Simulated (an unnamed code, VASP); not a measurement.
## GaAs in two plane-wave programs

Wanted: the spread between two codes on one cell, functional and k mesh. The cell is taken from a series of runs on this material, whose earlier steps may have relaxed, scaled, displaced or heated it; both programs get it as it stands.

Method: plane waves, with VASP 6.6.1 beside it; PBE, in the unnamed code.

**1. The starting structure**

Symmetry: I-4m2, No. 119, tetragonal system. Conventional cell: a = 4.088 Å, b = 4.088 Å, c = 5.631 Å, α = 90.00°, β = 90.00°, γ = 90.00°. Nearest to Ga lie 4 As at 2.48 Å. Nearest to As lie 4 Ga at 2.48 Å. Farther neighbours are not listed.

**2. VASP: zone-centre phonons, PBE, pair 1**

Second derivatives magnify differences that forces hide, and they need a tight electronic threshold.

Lines of VASP's logs that name or quote its potential files are left out.

INCAR

```
SYSTEM = GaAs
PREC = Accurate
ENCUT = 500
EDIFF = 1E-08
NELM = 120
ISMEAR = 0
SIGMA = 0.02
LREAL = .FALSE.
ALGO = Normal
GGA = PE
NBANDS = 15
LORBIT = 11
LWAVE = .FALSE.
LCHARG = .FALSE.
ISIF = 2
IBRION = 8
LASPH = .TRUE.
GGA_COMPAT = .FALSE.
EFERMI = MIDGAP
KPAR = 2
```

POSCAR

```
GaAs
1.0
    0.0000000000      2.8906013255      2.8154882368
    2.8906013255      0.0000000000      2.8154882368
    2.8906013255      2.8906013255      0.0000000000
Ga As
1 1
Direct
    0.0000000000      0.0000000000      0.0000000000
    0.7500000000      0.7500000000      0.7500000000
```

KPOINTS

```
Automatic mesh
0
Gamma
12 12 12
0 0 0
```

Potentials, in the order of the species: Ga_d and As (PBE family, release 64).

Launch:

```bash
$ mpirun -np 2 vasp_std
```

Numbers of over 12 decimals in the logs are rounded to 6 here.

Log:

```text
[banner, memory and clock lines left out]
running    2 mpi-ranks, on    1 nodes
 distrk:  each k-point on    1 cores,    2 groups
 distr:  one band on    1 cores,    1 groups

 POSCAR found type information on POSCAR GaAs
 POSCAR found :  2 types and       2 ions
 LDA part: xc-table for (Slater+PW92), standard interpolation
 POSCAR, INCAR and KPOINTS ok, starting setup
 FFT: planning ... GRIDC
 FFT: planning ... GRID_SOFT
 FFT: planning ... GRID
 WAVECAR not read
 entering main loop
       N       E                     dE             d eps       ncg     rms          rms(c)
DAV:   1     0.813079668865E+02    0.81308E+02   -0.88843E+03  4978   0.159E+03
DAV:   2    -0.210628958358E+01   -0.83414E+02   -0.79993E+02  5513   0.307E+02
DAV:   3    -0.832412160513E+01   -0.62178E+01   -0.61951E+01  5975   0.680E+01
DAV:   4    -0.842131440613E+01   -0.97193E-01   -0.97170E-01  5817   0.949E+00
DAV:   5    -0.842279192664E+01   -0.14775E-02   -0.14774E-02  6291   0.104E+00    0.278E+00
DAV:   6    -0.828734698428E+01    0.13544E+00   -0.22326E-01  7528   0.807E+00    0.167E+00
DAV:   7    -0.827007657068E+01    0.17270E-01   -0.60134E-02  6180   0.179E+00    0.556E-01
DAV:   8    -0.827092706386E+01   -0.85049E-03   -0.98217E-03  6102   0.117E+00    0.953E-02
DAV:   9    -0.827132575274E+01   -0.39869E-03   -0.96035E-04  6010   0.394E-01    0.530E-02
DAV:  10    -0.827138971009E+01   -0.63957E-04   -0.68649E-05  6489   0.812E-02    0.287E-02
DAV:  11    -0.827144258798E+01   -0.52878E-04   -0.77649E-05  5674   0.667E-02    0.366E-03
DAV:  12    -0.827144295048E+01   -0.36251E-06   -0.12366E-06  6080   0.151E-02    0.149E-03
DAV:  13    -0.827144334798E+01   -0.39750E-06   -0.52936E-07  5947   0.538E-03    0.612E-04
DAV:  14    -0.827144334324E+01    0.47339E-08   -0.97928E-09  4924   0.113E-03
   1 F= -.82714433E+01 E0= -.82714433E+01  d E =-.133729E-08
 Linear response reoptimize wavefunctions to high precision
DAV:   1    -0.827144337545E+01   -0.32204E-07   -0.37900E-09  5870   0.536E-04
DAV:   2    -0.827144337546E+01   -0.11823E-10   -0.89138E-11  3999   0.732E-05
 Linear response DOF=           4
 Linear response progress:
  Degree of freedom:   1/  4
       N       E                     dE             d eps       ncg     rms          rms(c)
RMM:   1    -0.164503484467E+00   -0.16450E+00    0.67702E-02 18110   0.795E+00
RMM:   2    -0.163347561718E+00    0.11559E-02   -0.25830E-02 27529   0.134E+00    0.414E-02
RMM:   3    -0.163478103756E+00   -0.13054E-03   -0.33311E-03 28770   0.402E-01    0.266E-02
RMM:   4    -0.163289717635E+00    0.18839E-03   -0.14159E-03 30431   0.179E-01    0.899E-03
RMM:   5    -0.163294725181E+00   -0.50075E-05   -0.51026E-05 30002   0.455E-02    0.404E-03
RMM:   6    -0.163307161288E+00   -0.12436E-04   -0.67246E-06 28820   0.180E-02    0.556E-04
RMM:   7    -0.163306151153E+00    0.10101E-05   -0.18690E-06 29868   0.748E-03    0.323E-04
RMM:   8    -0.163309841923E+00   -0.36908E-05   -0.43440E-07 28580   0.320E-03    0.710E-05
RMM:   9    -0.163310237285E+00   -0.39536E-06   -0.14566E-07 29769   0.138E-03    0.325E-05
RMM:  10    -0.163310627948E+00   -0.39066E-06   -0.86911E-08 29674   0.640E-04    0.142E-05
RMM:  11    -0.163310702337E+00   -0.74389E-07   -0.43302E-08 28236   0.297E-04    0.472E-06
RMM:  12    -0.163310710403E+00   -0.80663E-08   -0.21819E-08 30047   0.142E-04    0.418E-06
 first order change of Fermi-energy   0.27938E-05
 force on displaced ion       1 direction 1 :  -8.624  -0.000  -0.000
 Linear response progress:
  Degree of freedom:   2/  4
       N       E                     dE             d eps       ncg     rms          rms(c)
RMM:   1    -0.164259034041E+00   -0.16426E+00    0.79676E-02 10634   0.799E+00
RMM:   2    -0.163097878259E+00    0.11612E-02   -0.24186E-02 15940   0.133E+00    0.416E-02
RMM:   3    -0.163344026131E+00   -0.24615E-03   -0.37396E-03 16691   0.413E-01    0.261E-02
RMM:   4    -0.163182692136E+00    0.16133E-03   -0.19396E-03 17693   0.186E-01    0.928E-03
RMM:   5    -0.163151972838E+00    0.30719E-04   -0.53848E-05 17505   0.452E-02    0.403E-03
RMM:   6    -0.163162916160E+00   -0.10943E-04   -0.64696E-06 16798   0.180E-02    0.565E-04
RMM:   7    -0.163161729769E+00    0.11864E-05   -0.16834E-06 17380   0.737E-03    0.332E-04
RMM:   8    -0.163164963600E+00   -0.32338E-05   -0.36223E-07 16696   0.322E-03    0.738E-05
RMM:   9    -0.163165504451E+00   -0.54085E-06   -0.12791E-07 17380   0.138E-03    0.320E-05
RMM:  10    -0.163166079978E+00   -0.57553E-06   -0.33146E-08 17345   0.644E-04    0.122E-05
RMM:  11    -0.163166049960E+00    0.30019E-07   -0.20367E-08 16632   0.295E-04    0.239E-06
RMM:  12    -0.163166045990E+00    0.39695E-08   -0.99623E-09 17745   0.142E-04    0.447E-06
 first order change of Fermi-energy   0.96729E-04
 force on displaced ion       1 direction 3 :  -0.000  -0.000  -8.594
 Linear response progress:
  Degree of freedom:   3/  4
       N       E                     dE             d eps       ncg     rms          rms(c)
RMM:   1    -0.443461979489E-01   -0.44346E-01    0.63835E-02 32121   0.144E+00
RMM:   2    -0.435496434889E-01    0.79655E-03   -0.37860E-03 25483   0.367E-01    0.792E-02
RMM:   3    -0.435689075896E-01   -0.19264E-04   -0.28864E-04 28904   0.117E-01    0.450E-02
RMM:   4    -0.438308327462E-01   -0.26193E-03   -0.51577E-05 29000   0.531E-02    0.433E-03
RMM:   5    -0.438418216865E-01   -0.10989E-04   -0.42207E-06 29501   0.147E-02    0.232E-03
RMM:   6    -0.438295424980E-01    0.12279E-04   -0.81955E-07 28082   0.533E-03    0.503E-04
RMM:   7    -0.438291750040E-01    0.36749E-06   -0.10007E-07 29366   0.190E-03    0.175E-04
RMM:   8    -0.438288462648E-01    0.32874E-06   -0.21114E-08 28290   0.792E-04    0.471E-05
RMM:   9    -0.438287748986E-01    0.71366E-07   -0.10841E-09 28769   0.299E-04    0.749E-06
RMM:  10    -0.438287117659E-01    0.63133E-07    0.40390E-10 28992   0.108E-04    0.411E-06
RMM:  11    -0.438287164047E-01   -0.46389E-08    0.76720E-10 28457   0.439E-05    0.145E-06
 first order change of Fermi-energy   0.91706E-04
 force on displaced ion       2 direction 1 :  -8.642  -0.000  -0.000
 Linear response progress:
  Degree of freedom:   4/  4
       N       E                     dE             d eps       ncg     rms          rms(c)
RMM:   1    -0.441328714789E-01   -0.44133E-01    0.63073E-02 18429   0.143E+00
RMM:   2    -0.434603312196E-01    0.67254E-03   -0.38208E-03 14983   0.359E-01    0.773E-02
RMM:   3    -0.434521009431E-01    0.82303E-05   -0.30334E-04 16840   0.114E-01    0.441E-02
RMM:   4    -0.436928458731E-01   -0.24074E-03   -0.50718E-05 16871   0.527E-02    0.427E-03
RMM:   5    -0.437059120327E-01   -0.13066E-04   -0.41556E-06 17139   0.145E-02    0.223E-03
RMM:   6    -0.436959398606E-01    0.99722E-05   -0.75684E-07 16284   0.527E-03    0.531E-04
RMM:   7    -0.436945500977E-01    0.13898E-05   -0.95658E-08 17053   0.190E-03    0.142E-04
RMM:   8    -0.436943274456E-01    0.22265E-06   -0.21093E-08 16660   0.767E-04    0.473E-05
RMM:   9    -0.436942519881E-01    0.75457E-07   -0.16974E-09 16864   0.293E-04    0.758E-06
RMM:  10    -0.436941792143E-01    0.72774E-07   -0.63556E-10 16952   0.104E-04    0.413E-06
RMM:  11    -0.436941860850E-01   -0.68707E-08    0.14137E-11 16624   0.417E-05    0.135E-06
 first order change of Fermi-energy   0.72415E-03
 force on displaced ion       2 direction 3 :  -0.000  -0.000  -8.615
 Linear response finished
```

Hardware: 2 MPI ranks of Intel Xeon Platinum 8375C at 2.90GHz (Ice Lake), shared host.

From OUTCAR (step 2):

```text
ion  position               nearest neighbor table
   1  0.000  0.000  0.000-   2 2.48   2 2.48   2 2.48   2 2.48
   2  0.750  0.750  0.750-   1 2.48   1 2.48   1 2.48   1 2.48

  LATTYP: Found a body centered tetragonal cell.
 ALAT       =     4.0879275979
 C/A-ratio  =     1.3774648251

 Subroutine GETGRP returns: Found  8 space group operations
 (whereof  8 operations were pure point group operations)

The static configuration has the point symmetry D_2d.

 Found    163 irreducible k-points:

   k-points           NKPTS =    163   k-points in BZ     NKDIM =    163   number of bands    NBANDS=     15

   dimension x,y,z NGX =    30 NGY =   30 NGZ =   30
   dimension x,y,z NGXF=    60 NGYF=   60 NGZF=   60

   ENCUT  =  500.0 eV  36.75 Ry    6.06 a.u.   7.36  7.36  7.45*2*pi/ulx,y,z

   NELECT =      18.0000    total number of electrons

 k-points in reciprocal lattice and weights: Automatic mesh
   0.00000000  0.00000000  0.00000000       0.001
   0.08333333 -0.00000000  0.00000000       0.005
   0.16666667  0.00000000  0.00000000       0.005
   0.25000000  0.00000000  0.00000000       0.005
   0.33333333  0.00000000  0.00000000       0.005
   0.41666667  0.00000000  0.00000000       0.005
   0.50000000  0.00000000  0.00000000       0.002
   0.08333333  0.08333333  0.00000000       0.001
   0.16666667  0.08333333  0.00000000       0.005
[...]
-0.33333333  0.16666667  0.50000000       0.002
  -0.25000000  0.25000000  0.50000000       0.001

 average (electrostatic) potential at core
       1 -66.7138       2 -50.6697

  Total        0.0453825      0.0453825      0.4704722      0.0000000      0.0000000      0.0000000
  in kB        1.5453945      1.5453945     16.0208084      0.0000000      0.0000000      0.0000000
  external PRESSURE =       6.3705325 kB  Pullay stress =       0.0000000 kB

  energy-cutoff  :      500.00
  volume of cell :       47.05
      direct lattice vectors                 reciprocal lattice vectors
     0.000000000  2.890601326  2.815488237    -0.172974390  0.172974390  0.177589092
     2.890601326  0.000000000  2.815488237     0.172974390 -0.172974390  0.177589092
     2.890601326  2.890601326  0.000000000     0.172974390  0.172974390 -0.177589092

 POSITION                                       TOTAL-FORCE (eV/Angst)
 -----------------------------------------------------------------------------------
      0.00000      0.00000      0.00000        -0.000000     -0.000000      0.000000
      4.33590      4.33590      4.22323         0.000000      0.000000     -0.000000
 -----------------------------------------------------------------------------------
    total drift:                                0.000000      0.000000     -0.000001

 Eigenvectors and eigenvalues of the dynamical matrix
 ----------------------------------------------------

   1 f  =    7.643418 THz    48.025013 2PiTHz  254.956987 cm-1    31.610623 meV
             X         Y         Z           dx          dy          dz
      0.000000  0.000000  0.000000     0.000000    0.719334    0.000000
      4.335902  4.335902  4.223232     0.000000   -0.694665    0.000000

   2 f  =    7.643418 THz    48.025013 2PiTHz  254.956987 cm-1    31.610623 meV
             X         Y         Z           dx          dy          dz
      0.000000  0.000000  0.000000     0.719334    0.000000    0.000000
      4.335902  4.335902  4.223232    -0.694665    0.000000    0.000000

   3 f  =    7.630815 THz    47.945824 2PiTHz  254.536588 cm-1    31.558501 meV
             X         Y         Z           dx          dy          dz
      0.000000  0.000000  0.000000     0.000000    0.000000    0.719285
      4.335902  4.335902  4.223232     0.000000    0.000000   -0.694715

   4 f/i=    0.004059 THz     0.025503 2PiTHz    0.135392 cm-1     0.016786 meV
             X         Y         Z           dx          dy          dz
      0.000000  0.000000  0.000000    -0.694665    0.000000    0.000000
      4.335902  4.335902  4.223232    -0.719334    0.000000    0.000000

   5 f/i=    0.004059 THz     0.025503 2PiTHz    0.135392 cm-1     0.016786 meV
             X         Y         Z           dx          dy          dz
      0.000000  0.000000  0.000000     0.000000   -0.694665    0.000000
      4.335902  4.335902  4.223232     0.000000   -0.719334    0.000000

   6 f/i=    0.004586 THz     0.028814 2PiTHz    0.152968 cm-1     0.018966 meV
             X         Y         Z           dx          dy          dz
      0.000000  0.000000  0.000000     0.000000    0.000000   -0.694715
      4.335902  4.335902  4.223232     0.000000    0.000000   -0.719285

 ELASTIC MODULI CONTR FROM IONIC RELAXATION (kBar)
 Direction    XX          YY          ZZ          XY          YZ          ZX
 --------------------------------------------------------------------------------
 XX           0.0000      0.0000      0.0000      0.0000      0.0000      0.0000
 YY           0.0000      0.0000      0.0000      0.0000      0.0000      0.0000
 ZZ           0.0000      0.0000      0.0000      0.0000      0.0000      0.0000
 XY           0.0000      0.0000      0.0000   -157.1009     -0.0000     -0.0000
 YZ           0.0000      0.0000      0.0000     -0.0000   -156.7200      0.0000
 ZX           0.0000      0.0000      0.0000     -0.0000      0.0000   -139.7169
 --------------------------------------------------------------------------------
```

**3. The unnamed code: zone-centre phonons, PBE, pair 1**

The unnamed code runs on its PAW soft_1 files.

The same cell, functional, mesh and smearing now go to the unnamed code, which takes its cutoff from its data sets.

input.yaml

```yaml
crystal:
  lattice:
    - [0.0, 2.8906013255, 2.8154882368]
    - [2.8906013255, 0.0, 2.8154882368]
    - [2.8906013255, 2.8906013255, 0.0]
  atoms:
    - { symbol: Ga, position: [0.0, 0.0, 0.0] }
    - { symbol: As, position: [0.75, 0.75, 0.75] }
kpoints:
  mp_grid: { grid: [12, 12, 12] }
hamiltonian:
  xc: pbe
  pseudopotentials: { kind: paw, paw: { folder: soft_1 } }
scf:
  occupations: { method: gaussian, width: 0.02 }
output:
  eigenvalues: true
phonons:
  method: dfpt
```

Launch:

```bash
$ dft run input.yaml --threads 4 --pin off --max-ram 10240MiB --backend cpu --events-out ev --progress --plain --runs-dir out
```

Log:

```text
zone centre: on kpoints.mp_grid the ground state, and the responses unless they are solved on pairs of k-points, stand on 280 of the mesh's 1728 k-points, reduced under 4 symmetry operations, with k and −k counted as one. Each operation leaves every solved displacement unchanged or reverses it
Engine: dft, aarch64-unknown-linux-gnu
Pseudopotentials: kind: paw
Pseudopotential: Ga, paw, valence charge 13, recommended cutoff 420 eV (normal), soft_1/Ga.paw
Pseudopotential: As, paw, valence charge 15, recommended cutoff 420 eV (normal), soft_1/As.paw
Functional definition: PBE
  parameter kappa = 0.804
  parameter beta = 0.066725
  exchange = pbe_x(kappa = kappa, mu = beta*pi^2/3)
  correlation = pbe_c(beta = beta)
Crystal: 2 atoms, lattice volume = 47.050 Å³
Basis set: ecut = 420 eV, 925 PW (Γ), exchange–correlation on 60×60×60 points (8 copies of the dense FFT grid, shifted against one another)
Bands: 18, of which v1, the nominal top of the filled ones, is band 14 counted from 1 (13 counted from 0)
Symmetry: 8 space group operations
k-points: 280 of 1728 (irreducible under 4 space group operations, time reversal used)
Non-local potential: Ga, projectors of the file, l = 0: 2, l = 1: 2, l = 2: 3, l = 3: 1
Non-local potential: As, projectors of the file, l = 0: 2, l = 1: 2, l = 2: 3, l = 3: 1
PAW form: soft (Blöchl's): semilocal exchange-correlation on the pseudo side does not see the compensation charge
PAW one-centre angular grid: Ga, 590 points (default); XC on 64 Gauss nodes
PAW one-centre angular grid: As, 590 points (default); XC on 64 Gauss nodes
Initial density: superposition of atomic densities (chi_scale 0.1, normalization cell, long waves kept (reshape's long-wave potential 0.00 eV rms))
Initial wavefunctions: pseudopotential atomic-orbital guess
Functional: x = pbe(κ = 0.804, μ = 0.219515), c = pbe(β = 0.066725)
SCF iter   1: F=—  HF=-8639.951130 eV  |F-HF|=—  |Δ(HF+E_count)|=         —  Δρ=4.23e-2  dr2=4.64e-1  ethr=3.10e-3  ⟨swp⟩=6.0  Hψ=23934  notcnv=0
preconditioner: auto → none  [insulator: Δε(μ)=0.117 eV  Ē_g=15.541 eV  σ=0.020 eV  W_gap=1.00  n_scr=14 (ndim 8)  ℏωp=23.0 eV  f_vac=0.004  D(μ)=0.00/eV (n_scr^D=0)  ε∞_Penn≈3.2]
SCF iter   2: F=—  HF=-8639.882380 eV  |F-HF|=—  |Δ(HF+E_count)|=   6.88e-2  Δρ=1.80e-2  dr2=8.59e-2  ethr=1.66e-3  ⟨swp⟩=2.0  Hψ=8400  notcnv=0
SCF iter   3: F=—  HF=-8639.877487 eV  |F-HF|=—  |Δ(HF+E_count)|=   4.89e-3  Δρ=6.10e-3  dr2=1.09e-2  ethr=3.07e-4  ⟨swp⟩=2.0  Hψ=8687  notcnv=0
SCF iter   4: F=—  HF=-8639.868651 eV  |F-HF|=—  |Δ(HF+E_count)|=   8.84e-3  Δρ=8.79e-4  dr2=1.23e-4  ethr=3.91e-5  ⟨swp⟩=3.0  Hψ=9268  notcnv=0
SCF iter   5: F=—  HF=-8639.868737 eV  |F-HF|=—  |Δ(HF+E_count)|=   8.58e-5  Δρ=2.39e-4  dr2=2.02e-5  ethr=4.39e-7  ⟨swp⟩=2.0  Hψ=8960  notcnv=0
SCF iter   6: F=—  HF=-8639.868738 eV  |F-HF|=—  |Δ(HF+E_count)|=   1.32e-6  Δρ=6.99e-5  dr2=1.30e-6  ethr=7.23e-8  ⟨swp⟩=2.0  Hψ=8960  notcnv=0
SCF iter   7: F=—  HF=-8639.868739 eV  |F-HF|=—  |Δ(HF+E_count)|=   2.64e-7  Δρ=1.01e-5  dr2=3.60e-8  ethr=4.63e-9  ⟨swp⟩=2.0  Hψ=8960  notcnv=0
SCF iter   8: F=—  HF=-8639.868739 eV  |F-HF|=—  |Δ(HF+E_count)|=   5.99e-8  Δρ=2.55e-6  dr2=2.08e-9  ethr=1.29e-10  ⟨swp⟩=2.0  Hψ=8960  notcnv=0
SCF iter   9: F=—  HF=-8639.868739 eV  |F-HF|=—  |Δ(HF+E_count)|=   1.18e-9  Δρ=5.32e-7  dr2=1.12e-10  ethr=7.42e-12  ⟨swp⟩=2.0  Hψ=8960  notcnv=0
SCF iter  10: F=-8639.868739 eV  HF=-8639.868739 eV  |F-HF|=0.00e0  |Δ(HF+E_count)|=  4.00e-10  Δρ=1.30e-8  dr2=5.78e-14  ethr=1.00e-12  ⟨swp⟩=6.0  Hψ=22801  notcnv=0
SCF 1 converged in 10 iterations: F = -8639.868739 eV  dr2 = 5.78e-14
  greatest PAW one-centre occupation: 0.999 electrons in one spin orbital (limit 2), on the As atom at site 1 (counted from 0), in its partial waves of l = 2
DFPT response loops at Γ: preconditioner auto → none (the input reference at scf.mixing.eps_inf says where Resta's filter doesn't serve); β = 0.50; Broyden in place of MSR1
SCF converged after 10 iterations
Free energy (F): -8639.868739 eV
Harris-Foulkes:  -8639.868739 eV  (|F-HF|=0.00e0)
Internal energy: -8639.868739 eV  (E = F + TS)
E sigma→0 (E₀):  -8639.868739 eV
Fermi energy:    7.547743 eV
--- Per-component energies (eV) ---
  E_band       = -331.997313
  E_kinetic    = 208.820903
  E_local      = -3716.510316  (includes V_loc(G=0)·N_el)
  E_nonlocal   = -486.445034
  E_hartree    = 2155.169826
  E_xc         = -133.451988
  E_vxc        = -129.348222  (∫ρ·V_xc dr)
  E_paw        = -4004.699934  (= ΣΔE_a)
  E_vpaw       = -518.854075  (= ΣTr[D̂ρ^β])
  E_aug_tail   = -0.000216  (compensation charges beyond the density's cutoff)
  E_ewald      = -2662.751980
  E_smearing   = -0.000000  (= −TS)
  E_closure    = 0.000000  (closes the sum)
  Σ components = -8639.868739   (vs F -8639.868739, Δ=0.00e0)
--- Band table (eV; the first three rows and the last of 280) ---
  k-point 0: bands = [... 10 lower, -5.0471, 7.3473, 7.3473, 7.4873, 7.6082, 11.0805, 11.1513, 11.1513]
  k-point 1: bands = [... 10 lower, -4.9701, 6.1234, 7.2366, 7.3407, 8.5413, 11.1974, 11.3087, 11.3230]
  k-point 2: bands = [... 10 lower, -4.7457, 4.6936, 6.9743, 7.1013, 8.8624, 11.6093, 11.6557, 11.9845]
  k-point 279: bands = [... 10 lower, -2.6639, 0.8727, 4.7499, 4.7499, 8.8416, 8.9182, 17.2587, 17.2587]
--- Phonons (Γ-DFPT): 4 representative perturbations + reference, on 280 of 1728 k-points (Σ response iterations 12) ---
  k mesh reduced under 4 symmetry operations, with k and −k counted as one. Each operation leaves every solved displacement unchanged or reverses it
  ASR residual: 1.941e-5 → 0.000e0 eV/Å²; symmetrization residual: 4.601e-6 eV/Å²
  ASR residual per site (eV/Å²): 8.22e-6 1.94e-5
  Γ frequencies (cm⁻¹): 0.00 0.00 0.00 253.82 254.27 254.27
  non-analytic LO–TO correction: not included (Born effective charges unavailable; polar crystals: no LO–TO splitting at Γ)
```

The job ended after 29 s (4 threads of Arm Neoverse V2, shared host; peak memory 0.97 GiB).

The column dr2 measures how far the density is from self-consistency, as an energy; F and HF (Harris–Foulkes) agree once it is small.

**4. Differences**

Known differences besides the potentials themselves: the data sets hold 28 valence electrons in the unnamed code (on its PAW soft_1 files) and 18 in VASP; the cutoff is 420 eV in the unnamed code and 500 eV in VASP. Total energies have different zeros and are not compared.

Both answers:

```csv
quantity,unnamed code,VASP,difference
optical mode 1 (cm⁻¹),253.8,254.5,-0.28 %
optical mode 2 to 3 (cm⁻¹),254.3,255.0,-0.27 %
```

Modes are paired by rising frequency, not by their patterns, so a pair may set unlike modes beside each other; they are those without the splitting of longitudinal modes.

(Continued in part 2 of 2.)

[Lines on the potential files, build, host, timing and source positions are cut from VASP's logs without a mark.]

[Logs are printed without paths, hosts, clocks, repeated set-up lines and the standing remarks that a program may print on its own settings, such as how far it seeks lower states.]

[Hosts, paths, dates, database ids (printed as entryN), source tags and the programs' standing remarks are cut or masked in the printed files.]

[VASP runs that did not converge can be left out without a line of their own.]
